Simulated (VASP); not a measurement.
# HfVF6 (Fm-3m) in VASP: notebook, part 2 of 2

VASP 6.6.1.

## Step 3: Single point, r2SCAN+U, collinear spin, ferromagnetic start

POSCAR

```
HfVF6
1.0
    0.0000000000      4.0209999700      4.0209999700
    4.0209999700      0.0000000000      4.0209999700
    4.0209999700      4.0209999700      0.0000000000
Hf V F
1 1 6
Direct
    0.0000000000      0.0000000000      0.0000000000
    0.5000000000      0.5000000000      0.5000000000
    0.2449100000      0.2449100000      0.7550900000
    0.7550900000      0.7550900000      0.2449100000
    0.7550900000      0.2449100000      0.2449100000
    0.2449100000      0.7550900000      0.7550900000
    0.2449100000      0.7550900000      0.2449100000
    0.7550900000      0.2449100000      0.7550900000
```

INCAR.step1

```
PREC = Accurate
ENCUT = 520
ISMEAR = 0
SIGMA = 0.05
LREAL = F
LASPH = T
NELM = 150
ISPIN = 2
MAGMOM = 0 3 0 0 0 0 0 0
LMAXMIX = 4
LDAU = T
LDAUTYPE = 2
LDAUL = -1 2 -1
LDAUU = 0 4 0
LDAUJ = 0 0 0
NBANDS = 46
GGA = PE
ALGO = Normal
EDIFF = 1E-4
LWAVE = T
LCHARG = F
```

INCAR.step2

```
PREC = Accurate
ENCUT = 520
EDIFF = 1E-6
ISMEAR = 0
SIGMA = 0.05
LREAL = F
LASPH = T
NELM = 150
ALGO = Normal
ISIF = 2
LWAVE = F
LCHARG = F
ISPIN = 2
MAGMOM = 0 3 0 0 0 0 0 0
LORBIT = 11
LMAXMIX = 4
LDAU = T
LDAUTYPE = 2
LDAUL = -1 2 -1
LDAUU = 0 4 0
LDAUJ = 0 0 0
LDAUPRINT = 1
METAGGA = R2SCAN
LMIXTAU = T
NBANDS = 46
ISTART = 1
```

KPOINTS

```
Automatic mesh
0
Gamma
  4 4 4
```

Potentials or basis: VASP PAW PBE potentials, release 64 (Hf_pv, V_sv, F).

Run with:

```bash
> cat potpaw_PBE.64/Hf_pv/POTCAR potpaw_PBE.64/V_sv/POTCAR potpaw_PBE.64/F/POTCAR > POTCAR
> cp INCAR.step1 INCAR
> mpirun -np 1 vasp_std > vasp.out
> cp INCAR.step2 INCAR
> mpirun -np 1 vasp_std > vasp.out
```

It took 9.5 min on 1 thread of Oxide Virtual Turin-like, shared host; peak memory 0.36 GiB.

Results (log left out):

| Property | Result |
| --- | --- |
| Free energy | -106.4336 eV |
| Pressure | 4.8 GPa |
| Largest force | 0.039 eV/Å |
| Band gap on the k mesh | 3.89 eV (least direct gap 4.19 eV) |
| Net moment | 3.00 μB per cell |
| Site moments | Hf +0.02; V +2.77; F +0.00 μB |
| Valence electrons inside the program's atomic spheres | Hf 8.53; V 11.32; F 6.18 |

Forces on the atoms (eV/Å):
```
Hf   0.000  0.000  0.000
V    0.000  0.000  0.000
F    0.000  0.000 -0.039
F    0.000  0.000  0.039
F   -0.039  0.000  0.000
F    0.039  0.000  0.000
F    0.000 -0.039  0.000
F    0.000  0.039  0.000
```

Levels at points of the mesh, in eV from the valence-band top:
Spin up:
```
           k point  band 31  band 32  band 33  band 34  band 35  band 36  band 37  band 38
(0.00, 0.00, 0.00)    -4.48    -0.30    -0.30    -0.30     3.89     4.64     4.64     4.64
(0.50, 0.00, 0.00)    -4.72    -0.09    -0.06    -0.06     4.45     4.56     4.56     6.09
(0.50, 0.50, 0.00)    -4.49    -0.29     0.00     0.00     4.62     4.64     4.64     5.90
```
Spin down:
```tsv
k point	band 29	band 30	band 31	band 32	band 33	band 34
(0.00, 0.00, 0.00)	-4.45	-4.45	-4.45	4.09	4.26	4.26
(0.50, 0.00, 0.00)	-4.80	-4.80	-4.69	4.51	4.60	4.60
(0.50, 0.50, 0.00)	-5.02	-5.02	-4.46	4.30	4.68	4.68
```

Eigenvalues of the final occupation matrices:
| site | spin | trace | eigenvalues |
| --- | --- | --- | --- |
| site 2 d | 1 | 2.93 | 0.08 0.08 0.93 0.93 0.93 |
| site 2 d | 2 | 0.18 | 0.01 0.01 0.01 0.07 0.07 |

Caveat: the PAW data sets were made with another functional, which shifts forces and pressure a little; spin-orbit coupling is left out, which moves the levels of the heavy elements. The state reached can hang on the start; a lower one may exist.

## Step 4: Single point, r2SCAN+U, collinear spin, ferromagnetic start

POSCAR is that of step 3.

INCAR.step1

```
ALGO = Normal ; EDIFF = 1E-4
ENCUT = 520 ; GGA = PE
ISMEAR = 0 ; ISPIN = 2
LASPH = True ; LCHARG = False
LDAU = True ; LDAUJ = 0 0 0
LDAUL = -1 2 -1 ; LDAUTYPE = 2
LDAUU = 0 4 0 ; LMAXMIX = 4
LREAL = False ; LWAVE = True
MAGMOM = 0.01 2.5 0.01 0.01 0.01 0.01 0.01 0.01 ; NBANDS = 46
NELM = 150 ; PREC = Accurate
SIGMA = 0.05
```

INCAR.step2

```
ALGO = Normal ; EDIFF = 1E-6
ENCUT = 520 ; ISIF = 2
ISMEAR = 0 ; ISPIN = 2
ISTART = 1 ; LASPH = True
LCHARG = True ; LDAU = True
LDAUJ = 0 0 0 ; LDAUL = -1 2 -1
LDAUPRINT = 1 ; LDAUTYPE = 2
LDAUU = 0 4 0 ; LELF = True
LMAXMIX = 4 ; LMIXTAU = True
LORBIT = 11 ; LREAL = False
LVHAR = True ; LWAVE = False
MAGMOM = 0.01 2.5 0.01 0.01 0.01 0.01 0.01 0.01 ; METAGGA = R2SCAN
NBANDS = 46 ; NELM = 150
PREC = Accurate ; SIGMA = 0.05
```

KPOINTS

```
k-points
0
Gamma
  4 4 4
```

Potentials or basis: VASP PAW PBE potentials, release 64 (Hf_pv, V_sv, F).

Run with:

```bash
> cat potpaw_PBE.64/Hf_pv/POTCAR potpaw_PBE.64/V_sv/POTCAR potpaw_PBE.64/F/POTCAR > POTCAR
> cp INCAR.step1 INCAR
> mpirun -np 1 vasp_std > vasp.out
> cp INCAR.step2 INCAR
> mpirun -np 1 vasp_std > vasp.out
```

OUTCAR:

```text
EDIFF = 1E-6
   ENCUT = 520
   ISIF = 2
   ISMEAR = 0
   ISPIN = 2
   ISTART = 1
   LASPH = True
   LORBIT = 11
   LREAL = False
   METAGGA = R2SCAN
   NELM = 150
   PREC = Accurate

 ion  position               nearest neighbor table
   1  0.000  0.000  0.000-   3 1.97   4 1.97   5 1.97   6 1.97   7 1.97   8 1.97
   2  0.500  0.500  0.500-   3 2.05   4 2.05   5 2.05   6 2.05   7 2.05   8 2.05
   3  0.245  0.245  0.755-   1 1.97   2 2.05
   4  0.755  0.755  0.245-   1 1.97   2 2.05
   5  0.755  0.245  0.245-   1 1.97   2 2.05
   6  0.245  0.755  0.755-   1 1.97   2 2.05
[... 1020 lines left out ...]
      4.02100      4.02100      1.96957         0.000000      0.000000     -0.039176
      4.02100      4.02100      6.07243         0.000000      0.000000      0.039176
      1.96957      4.02100      4.02100        -0.039176      0.000000      0.000000
      6.07243      4.02100      4.02100         0.039176      0.000000      0.000000
      4.02100      1.96957      4.02100         0.000000     -0.039176      0.000000
      4.02100      6.07243      4.02100         0.000000      0.039176      0.000000
 -----------------------------------------------------------------------------------
    total drift:                                0.000000     -0.000000      0.000000

  FREE ENERGIE OF THE ION-ELECTRON SYSTEM (eV)
  ---------------------------------------------------
  free  energy   TOTEN  =      -106.4336337904 eV

  energy  without entropy=     -106.4336337904  energy(sigma->0) =     -106.43363379

 total charge

# of ion       s       p       d       tot
------------------------------------------
    1        0.327   6.742   1.464   8.533
    2        2.116   6.109   3.091  11.316
    3        1.741   4.435   0.000   6.176
    4        1.741   4.435   0.000   6.176
    5        1.741   4.435   0.000   6.176
    6        1.741   4.435   0.000   6.176
    7        1.741   4.435   0.000   6.176
    8        1.741   4.435   0.000   6.176
--------------------------------------------------
tot         12.886  39.463   4.555  56.904

 magnetization (x)

# of ion       s       p       d       tot
------------------------------------------
    1       -0.001  -0.001   0.021   0.018
    2        0.013   0.012   2.745   2.769
    3       -0.000   0.004   0.000   0.004
    4       -0.000   0.004   0.000   0.004
    5       -0.000   0.004   0.000   0.004
    6       -0.000   0.004   0.000   0.004
    7       -0.000   0.004   0.000   0.004
    8       -0.000   0.004   0.000   0.004
--------------------------------------------------
tot          0.011   0.033   2.766   2.810
```

OSZICAR.step1:

```text
N       E                     dE             d eps       ncg     rms          rms(c)
DAV:   1     0.627163633038E+03    0.62716E+03   -0.36646E+04  1560   0.137E+03
DAV:   2    -0.170032986669E+02   -0.64417E+03   -0.62356E+03  1682   0.403E+02
DAV:   3    -0.579722416950E+02   -0.40969E+02   -0.40706E+02  1778   0.106E+02
DAV:   4    -0.584490689263E+02   -0.47683E+00   -0.47638E+00  1696   0.129E+01
DAV:   5    -0.584556382930E+02   -0.65694E-02   -0.65684E-02  1792   0.145E+00    0.683E+01
DAV:   6    -0.544537658273E+02    0.40019E+01   -0.27756E+01  1660   0.317E+01    0.496E+01
DAV:   7    -0.542924044446E+02    0.16136E+00   -0.25836E+00  1706   0.114E+01    0.272E+01
DAV:   8    -0.540238296646E+02    0.26857E+00   -0.15823E+00  1610   0.730E+00    0.579E+00
DAV:   9    -0.551392438858E+02   -0.11154E+01   -0.44947E-01  1508   0.439E+00    0.173E+00
DAV:  10    -0.551952670856E+02   -0.56023E-01   -0.31774E-02  1576   0.112E+00    0.869E-01
DAV:  11    -0.551968012547E+02   -0.15342E-02   -0.28193E-03  1612   0.306E-01    0.173E-01
DAV:  12    -0.551968507243E+02   -0.49470E-04   -0.43672E-04  1456   0.117E-01
   1 F= -.55196851E+02 E0= -.55196851E+02  d E =-.144808E-24  mag=     3.0000
```

Wall time 11 min (1 thread of Oxide Virtual Turin-like, shared host); peak memory 0.36 GiB.

Results:

| Quantity | Value |
| --- | --- |
| Free energy | -106.4336 eV |
| Pressure | 4.8 GPa |
| Largest force | 0.039 eV/Å |
| Band gap on the k mesh | 3.89 eV (least direct gap 4.19 eV) |
| Net moment | 3.00 μB per cell |
| Site moments | Hf +0.02; V +2.77; F +0.00 μB |
| Valence electrons inside the program's atomic spheres | Hf 8.53; V 11.32; F 6.18 |

Forces on the atoms (eV/Å):
```
Hf   0.000  0.000  0.000
V    0.000  0.000  0.000
F    0.000  0.000 -0.039
F    0.000  0.000  0.039
F   -0.039  0.000  0.000
F    0.039  0.000  0.000
F    0.000 -0.039  0.000
F    0.000  0.039  0.000
```

Eigenvalues of the final occupation matrices:
```
    site  spin  trace               eigenvalues
site 2 d     1   2.93  0.08 0.08 0.93 0.93 0.93
site 2 d     2   0.18  0.01 0.01 0.01 0.07 0.07
```

Caveat: the PAW data sets were made with another functional, which shifts forces and pressure a little; spin-orbit coupling is left out, which moves the levels of the heavy elements. The state reached can hang on the start; a lower one may exist.

## Step 5: Single point, r2SCAN+U, collinear spin, ferromagnetic start

POSCAR is that of step 4.

INCAR.step1

```
SYSTEM = HfVF6
PREC = Accurate
ENCUT = 520
ISMEAR = 0
SIGMA = 0.05
LREAL = .False.
LASPH = .True.
NELM = 150
ISPIN = 2
MAGMOM = 0 3 0 0 0 0 0 0
LMAXMIX = 4
LDAU = .True.
LDAUTYPE = 2
LDAUL = -1 2 -1
LDAUU = 0 4 0
LDAUJ = 0 0 0
NBANDS = 46
GGA = PE
ALGO = Normal
EDIFF = 1E-4
LWAVE = .True.
LCHARG = .False.
```

INCAR.step2

```
SYSTEM = HfVF6
PREC = Accurate
ENCUT = 520
EDIFF = 1E-7
ISMEAR = 0
SIGMA = 0.05
LREAL = .False.
LASPH = .True.
NELM = 150
ALGO = Normal
ISIF = 2
LWAVE = .False.
LCHARG = .True.
ISPIN = 2
MAGMOM = 0 3 0 0 0 0 0 0
LORBIT = 11
LMAXMIX = 4
LDAU = .True.
LDAUTYPE = 2
LDAUL = -1 2 -1
LDAUU = 0 4 0
LDAUJ = 0 0 0
LDAUPRINT = 1
METAGGA = R2SCAN
LMIXTAU = .True.
LELF = .True.
LVHAR = .True.
NBANDS = 46
ISTART = 1
```

KPOINTS

```
Automatic mesh
0
Gamma
  4 4 4
  0 0 0
```

Run with:

```bash
> cat potpaw_PBE.64/Hf_pv/POTCAR potpaw_PBE.64/V_sv/POTCAR potpaw_PBE.64/F/POTCAR > POTCAR
> cp INCAR.step1 INCAR
> mpirun -np 1 vasp_std > vasp.out
> cp INCAR.step2 INCAR
> mpirun -np 1 vasp_std > vasp.out
```

Wall time 14 min (1 thread of Oxide Virtual Turin-like, shared host); peak memory 0.36 GiB.

Results (log left out):

```
Free energy                                           : -106.4336 eV
Pressure                                              : 4.8 GPa
Largest force                                         : 0.039 eV/Å
Band gap on the k mesh                                : 3.89 eV (least direct gap 4.19 eV)
Net moment                                            : 3.00 μB per cell
Site moments                                          : Hf +0.02; V +2.77; F +0.00 μB
Valence electrons inside the program's atomic spheres : Hf 8.53; V 11.32; F 6.18
```

Forces in eV/Å, atoms in the order of the input:
```
Hf   0.000  0.000  0.000
V    0.000  0.000  0.000
F    0.000  0.000 -0.039
F    0.000  0.000  0.039
F   -0.039  0.000  0.000
F    0.039  0.000  0.000
F    0.000 -0.039  0.000
F    0.000  0.039  0.000
```

Levels at points of the mesh, in eV from the valence-band top:
Spin up:
```tsv
k point	band 30	band 31	band 32	band 33	band 34	band 35	band 36	band 37	band 38	band 39
(0.00, 0.00, 0.00)	-4.48	-4.48	-0.30	-0.30	-0.30	3.89	4.64	4.64	4.64	5.86
(0.50, 0.00, 0.00)	-4.84	-4.72	-0.09	-0.06	-0.06	4.45	4.56	4.56	6.09	6.23
(0.50, 0.50, 0.00)	-5.04	-4.49	-0.29	0.00	0.00	4.62	4.64	4.64	5.90	6.03
```
Spin down:
| k point | band 27 | band 28 | band 29 | band 30 | band 31 | band 32 | band 33 | band 34 | band 35 | band 36 |
| --- | --- | --- | --- | --- | --- | --- | --- | --- | --- | --- |
| (0.00, 0.00, 0.00) | -5.03 | -5.03 | -4.45 | -4.45 | -4.45 | 4.09 | 4.26 | 4.26 | 4.26 | 6.90 |
| (0.50, 0.00, 0.00) | -4.95 | -4.82 | -4.80 | -4.80 | -4.69 | 4.51 | 4.60 | 4.60 | 6.21 | 6.42 |
| (0.50, 0.50, 0.00) | -5.20 | -5.16 | -5.02 | -5.02 | -4.46 | 4.30 | 4.68 | 4.68 | 6.69 | 6.82 |

Eigenvalues of the final occupation matrices:
```csv
site,spin,trace,eigenvalues
site 2 d,1,2.93,0.08 0.08 0.93 0.93 0.93
site 2 d,2,0.18,0.01 0.01 0.01 0.07 0.07
```

Caveat: the PAW data sets were made with another functional, which shifts forces and pressure a little; spin-orbit coupling is left out, which moves the levels of the heavy elements. A k mesh can miss the band edges.
